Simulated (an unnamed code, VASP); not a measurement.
# CdCl2 in two plane-wave programs, part 2 of 3

Aim: how closely do two programs agree when they are given the same cell, functional and k mesh?  The cell comes out of the VASP series on this material, whose earlier steps may have relaxed, scaled or displaced it; both programs get it as it stands.

VASP 6.6.1 and the unnamed code.

So far: The starting structure; the unnamed code: zone-centre phonons, PBEsol.

## (3) VASP: zone-centre phonons, PBEsol

Level of this step: PBEsol; plane waves and PAW (Cd, Cl) (VASP).

The same cell, functional and mesh now go to VASP, with its own data sets and cutoff.

Lines of VASP's logs that name or quote its potential files are left out.

Contents of INCAR:

```
SYSTEM = CdCl2
PREC = Accurate
ENCUT = 400
EDIFF = 1E-08
NELM = 100
ISMEAR = 0
SIGMA = 0.02
LREAL = .FALSE.
ALGO = Normal
GGA = PS
NBANDS = 19
LORBIT = 11
LWAVE = .FALSE.
LCHARG = .FALSE.
KPAR = 4
IBRION = 8
LEPSILON = .TRUE.
```

Contents of POSCAR:

```
CdCl2
1.0
    4.0770760000      0.0000000000      0.0000000000
    0.0000000000      4.0770760000      0.0000000000
    0.0000000000      0.0000000000      5.3465560000
Cd Cl
1 2
Direct
    0.5000000000      0.5000000000      0.5000000000
    0.0000000000      0.5000000000      0.2354569280
    0.5000000000      0.0000000000      0.7645430720
```

Contents of KPOINTS:

```
Automatic mesh
0
Gamma
10 10 8
0 0 0
```

The projector-augmented-wave data sets are Cd and Cl (PBE family, release 64).

Started as:

```bash
$ mpirun -np 4 vasp_std
```

Log:

```text
[banner, memory and clock lines left out]
running    4 mpi-ranks, on    1 nodes
 distrk:  each k-point on    1 cores,    4 groups
 distr:  one band on    1 cores,    1 groups

 POSCAR found type information on POSCAR CdCl
 POSCAR found :  2 types and       3 ions
|                                                                             |
|               ----> ADVICE to this user running VASP <----                  |
|                                                                             |
|     You enforced a specific xc type in the INCAR file but a different       |
|     [... a line on the potential file left out ...]
|     I HOPE YOU KNOW WHAT YOU ARE DOING!                                     |
|                                                                             |

 LDA part: xc-table for (Slater+PW92), standard interpolation
 POSCAR, INCAR and KPOINTS ok, starting setup
 FFT: planning ... GRIDC
 FFT: planning ... GRID_SOFT
 FFT: planning ... GRID
 WAVECAR not read
 entering main loop
       N       E                     dE             d eps       ncg     rms          rms(c)
DAV:   1     0.158946859455E+03    0.15895E+03   -0.10841E+04  4014   0.983E+02
DAV:   2     0.988972952729E+00   -0.15796E+03   -0.15383E+03  4959   0.262E+02
DAV:   3    -0.873804920629E+01   -0.97270E+01   -0.96988E+01  4659   0.671E+01
DAV:   4    -0.884191801934E+01   -0.10387E+00   -0.10384E+00  4830   0.742E+00
DAV:   5    -0.884355206862E+01   -0.16340E-02   -0.16340E-02  4904   0.899E-01    0.800E+00
DAV:   6    -0.822147096787E+01    0.62208E+00   -0.11093E+00  5083   0.152E+01    0.660E+00
DAV:   7    -0.816610206321E+01    0.55369E-01   -0.40374E-01  4569   0.473E+00    0.322E+00
DAV:   8    -0.816269073337E+01    0.34113E-02   -0.90585E-02  5072   0.352E+00    0.613E-01
DAV:   9    -0.816053423908E+01    0.21565E-02   -0.13554E-02  4592   0.164E+00    0.198E-01
DAV:  10    -0.816095128348E+01   -0.41704E-03   -0.15883E-03  4411   0.292E-01    0.662E-02
DAV:  11    -0.816101227810E+01   -0.60995E-04   -0.65465E-05  5043   0.711E-02    0.335E-02
DAV:  12    -0.816107240911E+01   -0.60131E-04   -0.65424E-05  4278   0.629E-02    0.569E-03
DAV:  13    -0.816107422347E+01   -0.18144E-05   -0.34490E-06  5219   0.187E-02    0.650E-03
DAV:  14    -0.816107518054E+01   -0.95707E-06   -0.11866E-06  4385   0.690E-03    0.341E-03
DAV:  15    -0.816107521676E+01   -0.36220E-07   -0.49756E-08  5273   0.154E-03    0.609E-04
DAV:  16    -0.816107521821E+01   -0.14466E-08   -0.52781E-09  3564   0.487E-04
   1 F= -.81610752E+01 E0= -.81610752E+01  d E =-.571356E-11
 Linear response reoptimize wavefunctions to high precision
DAV:   1    -0.816107522596E+01   -0.77548E-08   -0.12121E-09  3872   0.288E-04
DAV:   2    -0.816107522596E+01   -0.90949E-12   -0.11439E-10  2544   0.889E-05
 Linear response G [H, r] |phi>, progress :
  Direction:   1
       N       E                     dE             d eps       ncg     rms
RMM:   1    -0.104965684002E+03   -0.10497E+03    0.71141E+01  8147   0.831E+01
RMM:   2    -0.100243226225E+03    0.47225E+01   -0.84351E+00  6997   0.193E+01
RMM:   3    -0.100325439341E+03   -0.82213E-01   -0.20651E-01  6747   0.268E+00
RMM:   4    -0.100327703912E+03   -0.22646E-02    0.52915E-05  7073   0.354E-01
RMM:   5    -0.100327990028E+03   -0.28612E-03    0.46057E-04  7254   0.574E-02
RMM:   6    -0.100328034579E+03   -0.44551E-04    0.13243E-04  7421   0.110E-02
RMM:   7    -0.100328045846E+03   -0.11267E-04    0.23305E-05  7492   0.323E-03
RMM:   8    -0.100328047557E+03   -0.17109E-05    0.18834E-06  7241   0.185E-03
RMM:   9    -0.100328047975E+03   -0.41846E-06    0.22142E-06  5334   0.162E-03
RMM:  10    -0.100328048142E+03   -0.16677E-06   -0.10065E-06  4614   0.159E-03
RMM:  11    -0.100328048076E+03    0.65917E-07    0.66700E-05  4473   0.158E-03
RMM:  12    -0.100328048101E+03   -0.24597E-07   -0.14827E-05  4287   0.158E-03
 Linear response G [H, r] |phi>, progress :
  Direction:   2
       N       E                     dE             d eps       ncg     rms
RMM:   1    -0.115264471727E+03   -0.11526E+03   -0.30002E+01  7941   0.816E+01
RMM:   2    -0.110756807782E+03    0.45077E+01   -0.65810E+00  6920   0.183E+01
RMM:   3    -0.110832461358E+03   -0.75654E-01   -0.14303E-01  6740   0.241E+00
RMM:   4    -0.110834963079E+03   -0.25017E-02   -0.37399E-03  7001   0.337E-01
RMM:   5    -0.110834932699E+03    0.30380E-04   -0.23450E-04  7189   0.556E-02
RMM:   6    -0.110834923588E+03    0.91108E-05   -0.44286E-05  7321   0.104E-02
RMM:   7    -0.110834921512E+03    0.20762E-05   -0.20788E-05  7407   0.308E-03
RMM:   8    -0.110834921106E+03    0.40533E-06   -0.23302E-05  7082   0.178E-03
RMM:   9    -0.110834920911E+03    0.19542E-06   -0.18812E-05  5128   0.156E-03
RMM:  10    -0.110834920989E+03   -0.77826E-07   -0.27509E-05  4454   0.154E-03
[...]
RMM:   8    -0.588005808921E+00   -0.95467E-04   -0.16441E-06 16489   0.106E-02    0.256E-03
RMM:   9    -0.588099158479E+00   -0.93350E-04   -0.33311E-07 15106   0.456E-03    0.617E-04
RMM:  10    -0.588115895148E+00   -0.16737E-04   -0.59525E-08 17051   0.161E-03    0.227E-04
RMM:  11    -0.588115212307E+00    0.68284E-06    0.30442E-07 16068   0.416E-04    0.660E-05
RMM:  12    -0.588114635043E+00    0.57726E-06    0.19676E-07 14083   0.227E-04    0.406E-05
[...]
RMM:   7    -0.433045134489E+00   -0.16427E-05   -0.80237E-08 16058   0.164E-03    0.281E-04
RMM:   8    -0.433045184763E+00   -0.50274E-07   -0.12663E-08 16516   0.633E-04    0.187E-04
RMM:   9    -0.433044437123E+00    0.74764E-06   -0.44282E-09 16335   0.290E-04    0.332E-05
RMM:  10    -0.433044431700E+00    0.54223E-08   -0.27350E-09 17558   0.684E-05    0.164E-05
 first order change of Fermi-energy   0.19132E-05
 force on displaced ion       1 direction 1 :  -4.658   0.000   0.000
 Born effective charge ion    1 direction 1 :   2.325   0.000   0.000
 Linear response progress:
  Degree of freedom:   2/  5
       N       E                     dE             d eps       ncg     rms          rms(c)
RMM:   1    -0.439042843596E+00   -0.43904E+00   -0.21243E-01 11867   0.294E+00
RMM:   2    -0.439161561901E+00   -0.11872E-03   -0.27266E-03 10630   0.353E-01    0.180E-01
RMM:   3    -0.438397013247E+00    0.76455E-03   -0.20161E-04 12194   0.793E-02    0.107E-01
RMM:   4    -0.437713823859E+00    0.68319E-03   -0.74424E-05 12389   0.495E-02    0.346E-02
RMM:   5    -0.437473491304E+00    0.24033E-03   -0.22328E-05 11417   0.272E-02    0.808E-03
RMM:   6    -0.437530368153E+00   -0.56877E-04   -0.30907E-06 10721   0.981E-03    0.125E-03
RMM:   7    -0.437531581782E+00   -0.12136E-05   -0.10539E-07 11703   0.209E-03    0.746E-04
RMM:   8    -0.437532821005E+00   -0.12392E-05   -0.10892E-07 10753   0.154E-03    0.176E-04
RMM:   9    -0.437532449827E+00    0.37118E-06   -0.67293E-09 12526   0.261E-04    0.107E-04
RMM:  10    -0.437532705004E+00   -0.25518E-06   -0.22835E-09 11388   0.273E-04    0.376E-05
RMM:  11    -0.437532600899E+00    0.10411E-06   -0.28345E-10 12496   0.769E-05    0.161E-05
RMM:  12    -0.437532626808E+00   -0.25910E-07    0.13289E-09 12121   0.661E-05    0.481E-06
RMM:  13    -0.437532614225E+00    0.12583E-07   -0.23526E-09 12150   0.414E-05    0.266E-06
RMM:  14    -0.437532616363E+00   -0.21379E-08    0.55424E-09 11799   0.378E-05    0.536E-07
 first order change of Fermi-energy  -0.30902E-05
 force on displaced ion       1 direction 3 :   0.000   0.000  -7.522
 Born effective charge ion    1 direction 3 :   0.000   0.000   1.645
 Linear response progress:
  Degree of freedom:   3/  5
       N       E                     dE             d eps       ncg     rms          rms(c)
RMM:   1    -0.194999136882E+00   -0.19500E+00    0.41843E-02 21325   0.240E+00
RMM:   2    -0.194474861835E+00    0.52428E-03   -0.29640E-03 15195   0.358E-01    0.186E-01
RMM:   3    -0.194929383737E+00   -0.45452E-03   -0.22693E-04 14948   0.818E-02    0.100E-01
RMM:   4    -0.195357045769E+00   -0.42766E-03   -0.14612E-04 15099   0.556E-02    0.188E-02
RMM:   5    -0.195231467596E+00    0.12558E-03   -0.11152E-05 15915   0.172E-02    0.402E-03
RMM:   6    -0.195249226691E+00   -0.17759E-04   -0.25384E-07 16653   0.278E-03    0.255E-03
RMM:   7    -0.195268034821E+00   -0.18808E-04   -0.25005E-07 14709   0.221E-03    0.456E-04
RMM:   8    -0.195266042035E+00    0.19928E-05   -0.94793E-09 16899   0.495E-04    0.251E-04
RMM:   9    -0.195263233702E+00    0.28083E-05   -0.14443E-08 15374   0.358E-04    0.509E-05
RMM:  10    -0.195263928913E+00   -0.69521E-06   -0.54509E-09 17066   0.125E-04    0.368E-05
RMM:  11    -0.195264366019E+00   -0.43711E-06    0.37195E-08 15093   0.915E-05    0.985E-06
RMM:  12    -0.195264209117E+00    0.15690E-06    0.29778E-08 17070   0.548E-05    0.198E-06
RMM:  13    -0.195264193705E+00    0.15412E-07   -0.29320E-08 16409   0.462E-05    0.180E-06
RMM:  14    -0.195264197202E+00   -0.34975E-08   -0.30098E-08 13773   0.429E-05    0.384E-07
 first order change of Fermi-energy   0.79003E-05
 force on displaced ion       2 direction 1 :  -5.983   0.000  -0.000
 Born effective charge ion    2 direction 1 :  -1.771   0.000  -0.000
 Linear response progress:
  Degree of freedom:   4/  5
       N       E                     dE             d eps       ncg     rms          rms(c)
RMM:   1    -0.196517891830E+00   -0.19652E+00   -0.12469E-02 20275   0.224E+00
RMM:   2    -0.195034551853E+00    0.14833E-02   -0.25822E-03 15255   0.328E-01    0.564E-02
RMM:   3    -0.195124167920E+00   -0.89616E-04   -0.45708E-05 15654   0.459E-02    0.326E-02
RMM:   4    -0.195311207129E+00   -0.18704E-03   -0.15682E-05 16198   0.244E-02    0.636E-03
RMM:   5    -0.195338384791E+00   -0.27178E-04   -0.44434E-07 16495   0.403E-03    0.292E-03
RMM:   6    -0.195339784447E+00   -0.13997E-05   -0.17105E-07 16310   0.228E-03    0.395E-04
RMM:   7    -0.195338602183E+00    0.11823E-05   -0.23376E-08 16636   0.607E-04    0.179E-04
RMM:   8    -0.195338510991E+00    0.91192E-07   -0.14565E-08 15709   0.293E-04    0.730E-05
RMM:   9    -0.195338534904E+00   -0.23912E-07   -0.15916E-08 16766   0.985E-05    0.189E-05
RMM:  10    -0.195338576527E+00   -0.41623E-07   -0.42332E-08 16982   0.678E-05    0.829E-06
RMM:  11    -0.195338603169E+00   -0.26642E-07    0.89632E-09 16765   0.570E-05    0.955E-07
RMM:  12    -0.195338598456E+00    0.47135E-08   -0.23026E-09 13939   0.502E-05    0.515E-07
 first order change of Fermi-energy   0.17703E-03
 force on displaced ion       2 direction 2 :   0.000  -0.369  -0.000
 Born effective charge ion    2 direction 2 :   0.000  -0.554  -0.000
 Linear response progress:
  Degree of freedom:   5/  5
       N       E                     dE             d eps       ncg     rms          rms(c)
RMM:   1    -0.205692328705E+00   -0.20569E+00    0.13732E-02 15081   0.233E+00
RMM:   2    -0.204291365073E+00    0.14010E-02   -0.23933E-03 10793   0.331E-01    0.183E-01
RMM:   3    -0.204490182174E+00   -0.19882E-03   -0.12189E-04 11396   0.560E-02    0.102E-01
RMM:   4    -0.204710015837E+00   -0.21983E-03   -0.66865E-05 11597   0.332E-02    0.210E-02
RMM:   5    -0.204696091295E+00    0.13925E-04   -0.39348E-06 11706   0.990E-03    0.694E-03
RMM:   6    -0.204671574344E+00    0.24517E-04   -0.77095E-07 10903   0.331E-03    0.244E-03
RMM:   7    -0.204673875199E+00   -0.23009E-05   -0.34770E-07 11333   0.134E-03    0.432E-04
RMM:   8    -0.204676048686E+00   -0.21735E-05   -0.64494E-08 10573   0.742E-04    0.187E-04
RMM:   9    -0.204675303828E+00    0.74486E-06   -0.23794E-08 11433   0.319E-04    0.644E-05
RMM:  10    -0.204675310598E+00   -0.67699E-08   -0.27265E-09 11561   0.138E-04    0.168E-05
 first order change of Fermi-energy   0.72997E+01
 force on displaced ion       2 direction 3 :   0.000   0.000  -4.701
 Born effective charge ion    2 direction 3 :   0.000   0.000  -0.823
 Born effective charges drift removed
 Linear response finished
```

OUTCAR, selected parts (step 3):

```text
ion  position               nearest neighbor table
   1  0.500  0.500  0.500-   2 2.48   3 2.48   3 2.48   2 2.48
   2  0.000  0.500  0.235-   1 2.48   1 2.48
   3  0.500  0.000  0.765-   1 2.48   1 2.48

  LATTYP: Found a simple tetragonal cell.
 ALAT       =     4.0770760000
 C/A-ratio  =     1.3113702075

 Subroutine GETGRP returns: Found  8 space group operations
 (whereof  8 operations were pure point group operations)

The static configuration has the point symmetry D_2d.

 Found    105 irreducible k-points:

   k-points           NKPTS =    105   k-points in BZ     NKDIM =    105   number of bands    NBANDS=     19

   dimension x,y,z NGX =    28 NGY =   28 NGZ =   36
   dimension x,y,z NGXF=    56 NGYF=   56 NGZF=   72

   ENCUT  =  400.0 eV  29.40 Ry    5.42 a.u.   6.65  6.65  8.72*2*pi/ulx,y,z

   NELECT =      26.0000    total number of electrons

 k-points in reciprocal lattice and weights: Automatic mesh
   0.00000000  0.00000000  0.00000000       0.001
   0.10000000  0.00000000  0.00000000       0.005
   0.20000000  0.00000000  0.00000000       0.005
   0.30000000  0.00000000  0.00000000       0.005
   0.40000000  0.00000000  0.00000000       0.005
   0.50000000  0.00000000  0.00000000       0.003
   0.10000000  0.10000000  0.00000000       0.005
   0.20000000  0.10000000  0.00000000       0.010
   0.30000000  0.10000000  0.00000000       0.010
[...]
0.50000000  0.40000000  0.50000000       0.005
   0.50000000  0.50000000  0.50000000       0.001

 average (electrostatic) potential at core
       1 -40.8301       2 -95.1571       3 -95.1571

  Total       -0.3739970     -0.3739970     -0.1138376      0.0000000      0.0000000      0.0000000
  in kB       -6.7422821     -6.7422821     -2.0522230      0.0000000      0.0000000      0.0000000
  external PRESSURE =      -5.1789291 kB  Pullay stress =       0.0000000 kB

  energy-cutoff  :      400.00
  volume of cell :       88.87
      direct lattice vectors                 reciprocal lattice vectors
     4.077076000  0.000000000  0.000000000     0.245273819  0.000000000  0.000000000
     0.000000000  4.077076000  0.000000000     0.000000000  0.245273819  0.000000000
     0.000000000  0.000000000  5.346556000     0.000000000  0.000000000  0.187036290

 POSITION                                       TOTAL-FORCE (eV/Angst)
 -----------------------------------------------------------------------------------
      2.03854      2.03854      2.67328         0.000000     -0.000000      0.000000
      0.00000      2.03854      1.25888         0.000000      0.000000     -0.000280
      2.03854      0.00000      4.08767        -0.000000      0.000000      0.000280
 -----------------------------------------------------------------------------------
    total drift:                                0.000000      0.000000      0.000000

 MACROSCOPIC STATIC DIELECTRIC TENSOR (including local field effects in DFT)
 ------------------------------------------------------
           3.206376     0.000000     0.000000
           0.000000     3.206376     0.000000
           0.000000     0.000000     2.874528
 ------------------------------------------------------

 PIEZOELECTRIC TENSOR (including local field effects)  for field in x, y, z        (C/m^2)
          XX          YY          ZZ          XY          YZ          ZX
  --------------------------------------------------------------------------------
  x     0.00000     0.00000     0.00000     0.00000     0.00000     0.28233
  y     0.00000    -0.00000    -0.00000     0.00000    -0.28233     0.00000
  z     0.17403    -0.17403     0.00000     0.00000     0.00000     0.00000

 BORN EFFECTIVE CHARGES (including local field effects) (in |e|, cummulative output)
 ---------------------------------------------------------------------------------
 ion    1
    1     2.32537     0.00000     0.00000
    2     0.00000     2.32537     0.00000
    3     0.00000     0.00000     1.64267
 ion    2
    1    -1.77113     0.00000     0.00000
    2     0.00000    -0.55423     0.00000
    3     0.00000     0.00000    -0.82134
 ion    3
    1    -0.55423     0.00000     0.00000
    2     0.00000    -1.77113    -0.00000
    3     0.00000     0.00000    -0.82134

 Eigenvectors and eigenvalues of the dynamical matrix
 ----------------------------------------------------

   1 f  =    7.188476 THz    45.166528 2PiTHz  239.781754 cm-1    29.729135 meV
             X         Y         Z           dx          dy          dz
      2.038538  2.038538  2.673278     0.401577   -0.165694    0.000000
      0.000000  2.038538  1.258884    -0.825730   -0.044107   -0.000000
      2.038538  0.000000  4.087672     0.106899    0.340703   -0.000000

   2 f  =    7.188476 THz    45.166528 2PiTHz  239.781754 cm-1    29.729135 meV
             X         Y         Z           dx          dy          dz
      2.038538  2.038538  2.673278     0.165694    0.401577   -0.000000
      0.000000  2.038538  1.258884    -0.340703    0.106899    0.000000
      2.038538  0.000000  4.087672     0.044107   -0.825730   -0.000000

   3 f  =    6.492065 THz    40.790848 2PiTHz  216.551984 cm-1    26.849012 meV
             X         Y         Z           dx          dy          dz
      2.038538  2.038538  2.673278     0.000000   -0.000000   -0.622917
      0.000000  2.038538  1.258884    -0.000000   -0.000000    0.553161
      2.038538  0.000000  4.087672    -0.000000    0.000000    0.553161

   4 f  =    6.246330 THz    39.246846 2PiTHz  208.355128 cm-1    25.832732 meV
             X         Y         Z           dx          dy          dz
      2.038538  2.038538  2.673278     0.000000   -0.000000    0.000000
      0.000000  2.038538  1.258884    -0.000000   -0.000000    0.707107
      2.038538  0.000000  4.087672    -0.000000    0.000000   -0.707107

   5 f  =    1.498657 THz     9.416341 2PiTHz   49.989822 cm-1     6.197945 meV
             X         Y         Z           dx          dy          dz
      2.038538  2.038538  2.673278    -0.010066    0.409999   -0.000000
      0.000000  2.038538  1.258884    -0.002009   -0.908076   -0.000000
      2.038538  0.000000  4.087672     0.022295    0.081835   -0.000000

   6 f  =    1.498657 THz     9.416341 2PiTHz   49.989822 cm-1     6.197945 meV
             X         Y         Z           dx          dy          dz
      2.038538  2.038538  2.673278     0.409999    0.010066    0.000000
      0.000000  2.038538  1.258884     0.081835   -0.022295    0.000000
      2.038538  0.000000  4.087672    -0.908076    0.002009    0.000000

   7 f/i=    0.008202 THz     0.051532 2PiTHz    0.273575 cm-1     0.033919 meV
             X         Y         Z           dx          dy          dz
      2.038538  2.038538  2.673278     0.000000    0.000000   -0.782288
      0.000000  2.038538  1.258884     0.000000    0.000000   -0.440469
      2.038538  0.000000  4.087672     0.000000    0.000000   -0.440469

   8 f/i=    0.064757 THz     0.406882 2PiTHz    2.160071 cm-1     0.267815 meV
             X         Y         Z           dx          dy          dz
      2.038538  2.038538  2.673278    -0.653984    0.464096    0.000000
      0.000000  2.038538  1.258884    -0.360484    0.232595    0.000000
      2.038538  0.000000  4.087672    -0.327763    0.255815    0.000000

   9 f/i=    0.064757 THz     0.406882 2PiTHz    2.160071 cm-1     0.267815 meV
             X         Y         Z           dx          dy          dz
      2.038538  2.038538  2.673278    -0.464096   -0.653984   -0.000000
      0.000000  2.038538  1.258884    -0.255815   -0.327763   -0.000000
      2.038538  0.000000  4.087672    -0.232595   -0.360484   -0.000000

 MACROSCOPIC STATIC DIELECTRIC TENSOR IONIC CONTRIBUTION
 ------------------------------------------------------
           6.386632     0.000000    -0.000000
           0.000000     6.386632    -0.000000
          -0.000000    -0.000000     0.731665
 ------------------------------------------------------

 ELASTIC MODULI CONTR FROM IONIC RELAXATION (kBar)
 Direction    XX          YY          ZZ          XY          YZ          ZX
 --------------------------------------------------------------------------------
 XX        -440.6411    -28.3768   -286.8562      0.0000      0.0000     -0.0000
 YY         -28.3768   -440.6411   -286.8562      0.0000      0.0000      0.0000
 ZZ        -286.8562   -286.8562   -350.8885      0.0000      0.0000     -0.0000
 XY           0.0000      0.0000      0.0000      0.0000      0.0000      0.0000
 YZ           0.0000      0.0000      0.0000      0.0000   -240.5642      0.0000
 ZX          -0.0000      0.0000     -0.0000      0.0000      0.0000   -262.6600
 --------------------------------------------------------------------------------

 PIEZOELECTRIC TENSOR IONIC CONTR  for field in x, y, z        (C/m^2)
          XX          YY          ZZ          XY          YZ          ZX
  --------------------------------------------------------------------------------
  x     0.00000    -0.00000     0.00000     0.00000     0.00000    -0.42165
  y     0.00000     0.00000     0.00000     0.00000     0.57244    -0.00000
  z    -0.36543     0.36543    -0.00000     0.00000     0.00000    -0.00000
```

(Continued in part 3 of 3.)

[Lines on the potential files, build, host, timing and source positions are cut from VASP's logs without a mark.]

[Logs are printed without paths, hosts, clocks, repeated set-up lines and the standing remarks that a program may print on its own settings, such as how far it seeks lower states.]

[Hosts, paths, dates, database ids (printed as entryN), source tags and the programs' standing remarks are cut or masked in the printed files.]
